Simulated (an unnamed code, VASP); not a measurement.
# SnSe2 in two plane-wave programs, part 2 of 2

One calculation is typed for both programs; each brings its own data sets and cutoff. How far apart do they land?

VASP 6.6.1 and the unnamed code.

So far. Step 4 (Differences): The walks stopped with 0.00 GPa left in the unnamed code and 0.00 GPa in VASP; each walk ends within a tolerance, so the volume difference is uncertain by about these residues over the bulk modulus, most in soft cells.

## 5. The unnamed code: relaxation of cell and atoms, LDA

Level of this step: the unnamed code beside VASP: Kohn-Sham DFT, plane waves, LDA (unnamed code).

The relaxed volume is the usual yardstick between codes: its relative difference is about their pressure difference at one cell divided by the bulk modulus. The cell compared in this pair holds 73.88 Å³, against 77.23 Å³ for the pair before.

The cell comes out of the VASP series on this material, whose earlier steps may have relaxed, scaled or displaced it; both programs get it as it stands.

The input, input.yaml:

```yaml
crystal:
  lattice:
    - [3.807447842, 0.0, 0.0]
    - [-1.903723921, 3.2973465547, 0.0]
    - [0.0, 0.0, 5.8846568272]
  atoms:
    - { symbol: Sn, position: [0.0, 0.0, 0.0] }
    - { symbol: Se, position: [0.6666666667, 0.3333333333, 0.7323239847] }
    - { symbol: Se, position: [0.3333333333, 0.6666666667, 0.2676760153] }
hamiltonian:
  xc: lda
  pseudopotentials: { kind: paw }
kpoints:
  mp_grid: { grid: [6, 6, 4] }
scf:
  occupations: { method: gaussian, width: 0.03 }
relax:
  f_tol: 0.01
  max_steps: 60
  cell: { stress_tol: 0.05 }
output:
  forces: true
  stress: true
```

The run is started by

```bash
> dft run input.yaml --threads 4 --pin off --max-ram 9216MiB --backend cpu --events-out ev --progress --plain --runs-dir out
```

Numbers of over 12 decimals in the logs are rounded to 6 here.

The program printed:

```text
[...]
Crystal: 3 atoms, lattice volume = 73.879 Å³
Basis set: ecut = 420 eV, 1459 PW (Γ)
Bands: 28, of which v1, the nominal top of the filled ones, is band 23 counted from 1 (22 counted from 0)
Symmetry: 12 space group operations
[...]
k-points: 24 of 144
[...]
-0.000000       0.000000      -0.023913
  P = ⅓ Tr σ = -0.0310 GPa (-0.310 kbar)
--- Relaxed structure (3 steps of the walk, 2 accepted, 1 SCFs on fresh bases) ---
[...]
cell:  # Å, volume = 73.7719 Å³
    - [3.805252, 0, 0]
    - [-1.902626, 3.295445, 0]
    - [0, 0, 5.882927]
  atoms:
    - { symbol: Sn, position: [0, 0, 0.0] }
    - { symbol: Se, position: [0.666667, 0.333333, 0.732439] }
    - { symbol: Se, position: [0.333333, 0.666667, 0.267561] }
[key lines of the parts left out:]
SCF converged after 4 iterations
Free energy (F): -16647.016940 eV
Fermi energy:    8.925871 eV
```

Elapsed: 2.6 s, on 4 threads of Arm Neoverse V2, shared host; peak memory 0.39 GiB.

## 6. VASP: relaxation of cell and atoms, LDA

The same cell, functional (in two slightly different forms), mesh and smearing now go to VASP, with its own data sets and cutoff.

The input, INCAR:

```
SYSTEM = SnSe2
PREC = Accurate
ENCUT = 450
EDIFF = 1E-06
NELM = 100
ISMEAR = 0
SIGMA = 0.03
LREAL = .FALSE.
ALGO = Normal
GGA = CA
NBANDS = 19
LORBIT = 11
LWAVE = .FALSE.
LCHARG = .FALSE.
KPAR = 2
IBRION = 2
NSW = 50
ISIF = 3
EDIFFG = -0.01
```

The input, POSCAR:

```
SnSe2
1.0
    3.8074478420      0.0000000000      0.0000000000
   -1.9037239210      3.2973465547      0.0000000000
    0.0000000000      0.0000000000      5.8846568272
Sn Se
1 2
Direct
    0.0000000000      0.0000000000      0.0000000000
    0.6666666667      0.3333333333      0.7323239847
    0.3333333333      0.6666666667      0.2676760153
```

The input, KPOINTS:

```
Automatic mesh
0
Gamma
6 6 4
0 0 0
```

Potentials, in the order of the species: Sn_d and Se (LDA family, release 64).

The run is started by

```bash
> mpirun -np 2 vasp_std
```

The program printed:

```text
[banner, memory and clock lines left out]
running    2 mpi-ranks, on    1 nodes
[...]
LDA part: xc-table for (Slater(with rela. corr.)+CA(PZ))
 , standard interpolation
 POSCAR, INCAR and KPOINTS ok, starting setup
[...]
entering main loop
       N       E                     dE             d eps       ncg     rms          rms(c)
DAV:   1     0.188503499054E+03    0.18850E+03   -0.11256E+04   934   0.144E+03
DAV:   2     0.726603115365E+01   -0.18124E+03   -0.17560E+03   953   0.362E+02
DAV:   3    -0.133363173066E+02   -0.20602E+02   -0.20105E+02  1132   0.113E+02
DAV:   4    -0.140540295900E+02   -0.71771E+00   -0.71612E+00  1093   0.216E+01
[...]
DAV:  10    -0.137812042905E+02    0.14491E-05   -0.89023E-05  1044   0.627E-02    0.287E-02
DAV:  11    -0.137812061451E+02   -0.18545E-05   -0.10429E-05   996   0.193E-02    0.452E-03
DAV:  12    -0.137812058768E+02    0.26829E-06   -0.82737E-07   543   0.652E-03
   1 F= -.13781206E+02 E0= -.13781206E+02  d E =-.137812E+02
[...]
reached required accuracy - stopping structural energy minimisation
```

Hardware: 2 MPI ranks of Intel Xeon Platinum 8259CL at 2.50GHz (Skylake/Cascade Lake), shared host.

OUTCAR, selected parts (step 6):

```text
  Total        0.0113386      0.0113386      0.0214651     -0.0000000     -0.0000000     -0.0000000
  in kB        0.2458956      0.2458956      0.4655051     -0.0000000     -0.0000000     -0.0000000
  external PRESSURE =       0.3190988 kB  Pullay stress =       0.0000000 kB

 POSITION                                       TOTAL-FORCE (eV/Angst)
 -----------------------------------------------------------------------------------
      0.00000      0.00000      0.00000        -0.000000      0.000000      0.000000
      1.90372      1.09912      4.30948         0.000000      0.000000     -0.003954
     -0.00000      2.19823      1.57518        -0.000000     -0.000000      0.003954
 -----------------------------------------------------------------------------------
    total drift:                                0.000000     -0.000000     -0.000000

  FREE ENERGIE OF THE ION-ELECTRON SYSTEM (eV)
  ---------------------------------------------------
  free  energy   TOTEN  =       -13.7812058768 eV

  energy  without entropy=      -13.7812058768  energy(sigma->0) =      -13.78120588

[... 2 parts as in an earlier step ...]

[... 2 further parts left out ...]
[key lines of the parts left out:]
E-fermi :   4.9157
```

## 7. Side by side

What differs besides the data sets and the points named for the pairs above, as far as they apply: the two LDA forms differ slightly; the unnamed code makes its cores anew for this functional, VASP keeps those of its LDA data sets. Total energies have different zeros and are not compared.

The two programs side by side:

```csv
quantity,unnamed code,VASP,difference
volume (Å³),73.77,73.88,-0.14 %
"edge a after relaxation, in the typed setting (Å)",3.805,3.807,-0.06 %
"edge c after relaxation, in the typed setting (Å)",5.883,5.885,-0.03 %
```

The walks stopped with -0.03 GPa left in the unnamed code and 0.03 GPa in VASP; each walk ends within a tolerance, so the volume difference is uncertain by about these residues over the bulk modulus, most in soft cells.

## 8. Summary of results

| Item | Value |
| --- | --- |
| difference in volume (relaxation of cell and atoms, PBEsol) | -0.017 % |
| difference in volume (relaxation of cell and atoms, LDA) | -0.14 % |

**Reading.** The difference in volume is -0.14 % (relaxation of cell and atoms, LDA), within the 1.2 % picked in this series as the mark of a large difference, as far as the stopping tolerances let one tell. How closely two codes agree says nothing of how well the functional describes the real material.

[Lines on the potential files, build, host, timing and source positions are cut from VASP's logs without a mark.]

[Logs are printed without paths, hosts, clocks, repeated set-up lines and the standing remarks that a program may print on its own settings, such as how far it seeks lower states.]

[Hosts, paths, dates, database ids (printed as entryN), source tags and the programs' standing remarks are cut or masked in the printed files.]
